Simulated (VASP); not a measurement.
# NaHg2 (P6/mmm) in VASP: single point with r2SCAN

Aim: the single point of NaHg2 with r2SCAN.

Everything below comes from runs of VASP 6.6.1. Logs are shortened: lines on timing, memory, paths and dates and some standing lists are left out, and cuts for length are marked.

## Step 1: Starting point

Symmetry: P6/mmm, No. 191, hexagonal system. The conventional cell has a = 5.004 Å, b = 5.004 Å, c = 3.215 Å, α = 90.00°, β = 90.00°, γ = 120.00°. Around Hg (site symmetry -6m2) lie 5 Hg at 2.89 to 3.21 Å and 6 Na at 3.31 Å. Na (site symmetry 6/mmm) has 2 Na at 3.21 Å and 12 Hg at 3.31 Å as nearest neighbours.

## Step 2: Single point, r2SCAN

POSCAR reads:

```
NaHg2
1.0
    5.0044503800      0.0000000000      0.0000000000
   -2.5022251900      4.3339794100      0.0000000000
    0.0000000000      0.0000000000      3.2146304400
Hg Na
2 1
Direct
    0.3333000000      0.6667000000      0.5000000000
    0.6666000000      0.3333000000      0.5000000000
    0.0000000000      0.0000000000      0.0000000000
```

INCAR.step1 reads:

```
PREC     = Accurate       # precision mode
ENCUT    = 520            # plane-wave cutoff, eV
ISMEAR   = -5             # smearing method
SIGMA    = 0.1            # smearing width, eV
LREAL    = F              # projectors in reciprocal space
LASPH    = T              # aspherical terms in the spheres
NELM     = 100            # most SCF steps
GGA      = PE             # functional
ALGO     = Normal         # electronic algorithm
EDIFF    = 1E-4           # SCF threshold, eV
LWAVE    = T              # write WAVECAR
LCHARG   = F              # write CHGCAR
```

INCAR.step2 reads:

```
PREC     = Accurate       # precision mode
ENCUT    = 520            # plane-wave cutoff, eV
EDIFF    = 1E-7           # SCF threshold, eV
ISMEAR   = -5             # smearing method
SIGMA    = 0.1            # smearing width, eV
LREAL    = F              # projectors in reciprocal space
LASPH    = T              # aspherical terms in the spheres
NELM     = 100            # most SCF steps
ALGO     = Normal         # electronic algorithm
ISIF     = 2              # what is computed and relaxed
LWAVE    = F              # write WAVECAR
LCHARG   = F              # write CHGCAR
METAGGA  = R2SCAN         # meta-GGA
LMIXTAU  = T            
LORBIT   = 10             # projections on sites
ISTART   = 1
```

KPOINTS reads:

```
regular mesh
0
Gamma
  6 6 8
```

Potentials or basis: VASP PAW PBE potentials, release 64 (Hg, Na_pv).

The run is started by

```sh
cat potpaw_PBE.64/Hg/POTCAR potpaw_PBE.64/Na_pv/POTCAR > POTCAR
cp INCAR.step1 INCAR
mpirun -np 1 vasp_std > vasp.out
cp INCAR.step2 INCAR
mpirun -np 1 vasp_std > vasp.out
```

OUTCAR:

```text
PREC = Accurate
   ENCUT = 520
   EDIFF = 1E-7
   ISMEAR = -5
   LREAL = F
   LASPH = T
   NELM = 100
   ISIF = 2
   METAGGA = R2SCAN
   LORBIT = 10
   ISTART = 1

 ion  position               nearest neighbor table
   1  0.333  0.667  0.500-   2 2.89   2 2.89   2 2.89   3 3.31   3 3.31   3 3.31   3 3.31   3 3.31
                             3 3.31
   2  0.667  0.333  0.500-   1 2.89   1 2.89   1 2.89   3 3.31   3 3.31   3 3.31   3 3.31   3 3.31
                             3 3.31
   3  0.000  0.000  0.000-   2 3.31   2 3.31   1 3.31   1 3.31   1 3.31   1 3.31   2 3.31   2 3.31
                             2 3.31   2 3.31   1 3.31   1 3.31

  LATTYP: Found a hexagonal cell.
 ALAT       =     5.0044503800
 C/A-ratio  =     0.6423543438

  Lattice vectors:

 A1 = (   5.0044503800,   0.0000000000,   0.0000000000)
 A2 = (  -2.5022251900,   4.3339794100,   0.0000000000)
 A3 = (   0.0000000000,   0.0000000000,   3.2146304400)

Analysis of symmetry for initial positions (statically):
=====================================================================
 Subroutine PRICEL returns:
 Original cell was already a primitive cell.

 Routine SETGRP: Setting up the symmetry group for a
 hexagonal supercell.

 Subroutine GETGRP returns: Found  4 space group operations
 (whereof  4 operations were pure point group operations)
 out of a pool of 24 trial point group operations.

The static configuration has the point symmetry C_2v.

Analysis of symmetry for dynamics (positions and initial velocities):
=====================================================================
 Subroutine PRICEL returns:
 Original cell was already a primitive cell.

 Routine SETGRP: Setting up the symmetry group for a
 hexagonal supercell.

 Subroutine GETGRP returns: Found  4 space group operations
 (whereof  4 operations were pure point group operations)
 out of a pool of 24 trial point group operations.

The dynamic configuration has the point symmetry C_2v.

 Subroutine INISYM returns: Found  4 space group operations
 (whereof  4 operations are pure point group operations),
 and found     1 'primitive' translations

----------------------------------------------------------------------------------------

                                     Primitive cell

  volume of cell :      69.7227

  direct lattice vectors                    reciprocal lattice vectors
     5.004450380  0.000000000  0.000000000     0.199822143  0.115367415  0.000000000
    -2.502225190  4.333979410  0.000000000     0.000000000  0.230734829  0.000000000
     0.000000000  0.000000000  3.214630440     0.000000000  0.000000000  0.311077749

  length of vectors
     5.004450380  5.004448864  3.214630440     0.230734760  0.230734829  0.311077749

  position of ions in fractional coordinates (direct lattice)
     0.333300000  0.666700000  0.500000000
     0.666600000  0.333300000  0.500000000
     0.000000000  0.000000000  0.000000000

  ion indices of the primitive-cell ions
   primitive index   ion index
                 1           1
                 2           2
                 3           3

----------------------------------------------------------------------------------------

 KPOINTS: regular mesh

Automatic generation of k-mesh.
 Grid dimensions read from file:
 generate k-points for:    6    6    8

 Generating k-lattice:

  Cartesian coordinates                     Fractional coordinates (reciprocal lattice)
     0.033303691  0.019227902  0.000000000     0.166666667  0.000000000  0.000000000
     0.000000000  0.038455805  0.000000000     0.000000000  0.166666667  0.000000000
     0.000000000  0.000000000  0.038884719     0.000000000  0.000000000  0.125000000

  Length of vectors
     0.038455793  0.038455805  0.038884719

  Shift w.r.t. Gamma in fractional coordinates (k-lattice)
     0.000000000  0.000000000  0.000000000

 TETIRR: Found    744 inequivalent tetrahedra from     1728

 Subroutine IBZKPT returns following result:
 ===========================================

 Found     65 irreducible k-points:

 Following reciprocal coordinates:
            Coordinates               Weight
  0.000000  0.000000  0.000000      1.000000
  0.166667 -0.000000  0.000000      4.000000
  0.000000  0.166667  0.000000      2.000000
  0.333333 -0.000000  0.000000      4.000000
  0.000000  0.333333  0.000000      2.000000
  0.500000 -0.000000  0.000000      2.000000
[... 16 lines left out ...]
  0.333333  0.166667  0.125000      8.000000
 -0.166667  0.500000  0.125000      8.000000
 [... further k-points ...]
   k-points           NKPTS =     65   k-points in BZ     NKDIM =     65   number of bands    NBANDS=     19
   number of dos      NEDOS =    301   number of ions     NIONS =      3
   total plane-waves  NPLWV =  38400
   dimension x,y,z NGX =    40 NGY =   40 NGZ =   24
   dimension x,y,z NGXF=    80 NGYF=   80 NGZF=   48
   ions per type =               2   1
   NGX,Y,Z   is equivalent  to a cutoff of  13.29, 13.29, 12.41 a.u.
   NGXF,Y,Z  is equivalent  to a cutoff of  26.58, 26.58, 24.82 a.u.
 SYSTEM =  unknown system
   PREC   = accura    normal or accurate (medium, high low for compatibility)
   ISTART =      1    job   : 0-new  1-cont  2-samecut
   ICHARG =      0    charge: 1-file 2-atom 10-const
   ISPIN  =      1    spin polarized calculation?
   LNONCOLLINEAR =      F non collinear calculations
   LSORBIT =      F    spin-orbit coupling
   LASPH  =      T    aspherical Exc in radial PAW
   ENCUT  =  520.0 eV  38.22 Ry    6.18 a.u.   9.30  9.30  5.98*2*pi/ulx,y,z
   NELM   =    100;   NELMIN=  2; NELMDL=  0     # of ELM steps
   EDIFF  = 0.1E-06   stopping-criterion for ELM
   LREAL  =      F    real-space projection
   EDIFFG = 0.1E-05   stopping-criterion for IOM
   NSW    =      0    number of steps for IOM
   IBRION =     -1    ionic relax: 0-MD 1-quasi-New 2-CG
   NFREE  =      0    steps in history (QN), initial steepest desc. (CG)
   ISIF   =      2    stress and relaxation
   ISYM   =      2    0-nonsym 1-usesym 2-fastsym
   POTIM  = 0.5000    time-step for ionic-motion
   TEBEG  =    0.0;   TEEND  =   0.0 temperature during run
   PSTRESS=    0.0 pullay stress
   NELECT =      31.0000    total number of electrons
   NUPDOWN=      -1.0000    fix difference up-down
   EMIN   =  10.00;   EMAX   =-10.00  energy-range for DOS
   EFERMI =   0.00;   METHOD = LEGACY
   ISMEAR =    -5;   SIGMA  =   0.10  broadening in eV -4-tet -1-fermi 0-gaus
   EFERMI_NEDOS =   21; number of points for ismear=-14 and -15
   IALGO  =     38    algorithm
   IMIX   =      4    mixing-type and parameters
     AMIX     =   0.40;   BMIX     =  1.00
     AMIX_MAG =   1.60;   BMIX_MAG =  1.00
  volume/ion in A,a.u.               =      23.24       156.84
  Fermi-wavevector in a.u.,A,eV,Ry     =   1.249503  2.361218 21.242201  1.561258
  Thomas-Fermi vector in A             =   2.383541
   LORBIT       =     10    0 simple, 1 ext, 2 COOP (PROOUT), +10 PAW based schemes
   METAGGA = R2SCAN    functional components
   LHFCALC =     F    Hartree Fock is set to
   AEXX    =    0.0000 exact exchange contribution
   IVDW    =     0    specifies the selected vdW correction
   LEPSILON=     F    determine dielectric tensor
   LRPA    =     F    only Hartree local field effects (RPA)
 non-spin polarized calculation
 Fermi weights with tetrahedron method with Bloechl corrections
  energy-cutoff  :      520.00
  volume of cell :       69.72
 maximum number of plane-waves:      1902
 NGX is ok and might be reduce to    40
   NGX = 19   NGY = 19   NGZ = 11

 number of electron      31.0000000 magnetization

 Free energy of the ion-electron system (eV)
  ---------------------------------------------------
  ext. energy  EPLUGINS =         0.00000000
  ---------------------------------------------------
  free energy    TOTEN  =      -103.06282814 eV

  energy without entropy =     -103.06282814  energy(sigma->0) =     -103.06282814

 E-fermi :   2.5513     XC(G=0): -10.5094

 val. band max:        2.6551735013   @ k =   0.0000   0.0000   0.1250
 cond. band min:       2.7313059887   @ k =   0.0000   0.1667   0.3750
 fundamental gap:      0.0761324874
 Fermi energy:         2.5513001636

 k-point     1 :       0.0000    0.0000    0.0000
  band No.  band energies     occupation
      1     -23.1248      2.00000
      2     -23.1246      2.00000
      3     -23.1212      2.00000
      4      -6.2597      2.00000
      5      -5.8438      2.00000
      6      -5.3135      2.00000
[... 11 lines left out ...]
     18       6.5463      0.00000
     19       6.5475      0.00000

 k-point     2 :       0.1667   -0.0000    0.0000
  band No.  band energies     occupation
      1     -23.1251      2.00000
      2     -23.1248      2.00000
      3     -23.1212      2.00000
      4      -6.1062      2.00000
      5      -5.7903      2.00000
      6      -5.5295      2.00000
[... 11 lines left out ...]
     18       6.5709      0.00000
     19       7.5322      0.00000

 k-point     3 :       0.0000    0.1667    0.0000
  band No.  band energies     occupation
      1     -23.1251      2.00000
      2     -23.1248      2.00000
      3     -23.1212      2.00000
      4      -6.1062      2.00000
      5      -5.7903      2.00000
      6      -5.5296      2.00000
[... 11 lines left out ...]
     18       6.5710      0.00000
     19       7.5315      0.00000

 k-point     4 :       0.3333   -0.0000    0.0000
  band No.  band energies     occupation
      1     -23.1259      2.00000
      2     -23.1248      2.00000
      3     -23.1212      2.00000
      4      -5.9433      2.00000
      5      -5.7441      2.00000
      6      -5.7108      2.00000
[... 407 lines left out ...]
     18       6.7631      0.00000
     19       8.9710      0.00000

 k-point    23 :       0.3333    0.1667    0.1250
  band No.  band energies     occupation
      1     -23.1326      2.00000
      2     -23.1246      2.00000
      3     -23.1238      2.00000
      4      -5.9991      2.00000
      5      -5.7028      2.00000
      6      -5.6657      2.00000
[... 11 lines left out ...]
     18       8.6546      0.00000
     19       9.8741      0.00000

 k-point    24 :      -0.1667    0.5000    0.1250
  band No.  band energies     occupation
      1     -23.1326      2.00000
      2     -23.1246      2.00000
      3     -23.1237      2.00000
      4      -5.9994      2.00000
      5      -5.7033      2.00000
      6      -5.6651      2.00000
[... 11 lines left out ...]
     18       8.6544      0.00000
     19       9.8743      0.00000

 [... further k-points ...]

------------------------ aborting loop because EDIFF is reached ----------------------------------------

  FORCE on cell =-STRESS in cart. coord.  units (eV):
  Direction    XX          YY          ZZ          XY          YZ          ZX
  --------------------------------------------------------------------------------------
  -------------------------------------------------------------------------------------
  Total        0.7351160      0.7338131      0.4826923      0.0000000      0.0000000      0.0000000
  in kB       16.8924308     16.8624921     11.0919186      0.0000000      0.0000000      0.0000000
  external PRESSURE =      14.9489471 kB  Pullay stress =       0.0000000 kB

 VOLUME and BASIS-vectors are now :
 -----------------------------------------------------------------------------
  energy-cutoff  :      520.00
  volume of cell :       69.72
      direct lattice vectors                 reciprocal lattice vectors
     5.004450380  0.000000000  0.000000000     0.199822143  0.115367415  0.000000000
    -2.502225190  4.333979410  0.000000000     0.000000000  0.230734829  0.000000000
     0.000000000  0.000000000  3.214630440     0.000000000  0.000000000  0.311077749

 POSITION                                       TOTAL-FORCE (eV/Angst)
 -----------------------------------------------------------------------------------
     -0.00025      2.88946      1.60732         0.000189     -0.002012      0.000000
      2.50197      1.44452      1.60732         0.000189      0.002012      0.000000
      0.00000      0.00000      0.00000        -0.000379      0.000000      0.000000
 -----------------------------------------------------------------------------------
    total drift:                               -0.000004      0.000000     -0.000000

  FREE ENERGIE OF THE ION-ELECTRON SYSTEM (eV)
  ---------------------------------------------------
  free  energy   TOTEN  =      -103.0628281388 eV

  energy  without entropy=     -103.0628281388  energy(sigma->0) =     -103.06282814

 total charge

# of ion       s       p       d       tot
------------------------------------------
    1        0.904   0.333   9.287  10.523
    2        0.904   0.333   9.287  10.523
    3        0.063   5.983   0.000   6.047
--------------------------------------------------
tot          1.871   6.649  18.573  27.093
```

Run time: 4.7 min. Hardware: 1 thread of Intel Xeon Platinum 8259CL at 2.50GHz (Skylake/Cascade Lake), shared host; peak memory 0.25 GiB.

Results:

```yaml
Free_energy: -103.0628 eV
Pressure: 1.5 GPa
Band_gap_on_the_k_mesh: none (metal or under the smearing width)
Valence_electrons_inside_the_program's_atomic_spheres: Hg 10.52; Na 6.05
```

Forces on the atoms (eV/Å):
```
Hg   0.000 -0.002  0.000
Hg   0.000  0.002  0.000
Na   0.000  0.000  0.000
```

Levels at points of the mesh, in eV from the Fermi level:
| k point | band 13 | band 14 | band 15 | band 16 | band 17 | band 18 | band 19 |
| --- | --- | --- | --- | --- | --- | --- | --- |
| (0.00, 0.00, 0.00) | -6.83 | -6.83 | -0.05 | 1.24 | 1.24 | 3.99 | 4.00 |
| (0.50, 0.00, 0.00) | -6.76 | -5.76 | -5.33 | -0.70 | 1.30 | 8.13 | 8.72 |
| (0.00, 0.50, 0.00) | -6.76 | -5.76 | -5.33 | -0.70 | 1.30 | 8.13 | 8.72 |
| (0.00, 0.00, 0.50) | -6.29 | -4.25 | -2.22 | 3.11 | 4.19 | 4.19 | 4.30 |
| (0.50, 0.00, 0.50) | -6.41 | -3.10 | -2.25 | -0.37 | 1.27 | 1.83 | 4.10 |
| (0.00, 0.50, 0.50) | -6.41 | -3.10 | -2.25 | -0.37 | 1.27 | 1.83 | 4.10 |

Caveat: the PAW data sets were made with another functional, which shifts forces and pressure a little; tetrahedron occupations give inexact forces and stress in metals. The run has no spin-orbit coupling, so splittings on Hg are missing.
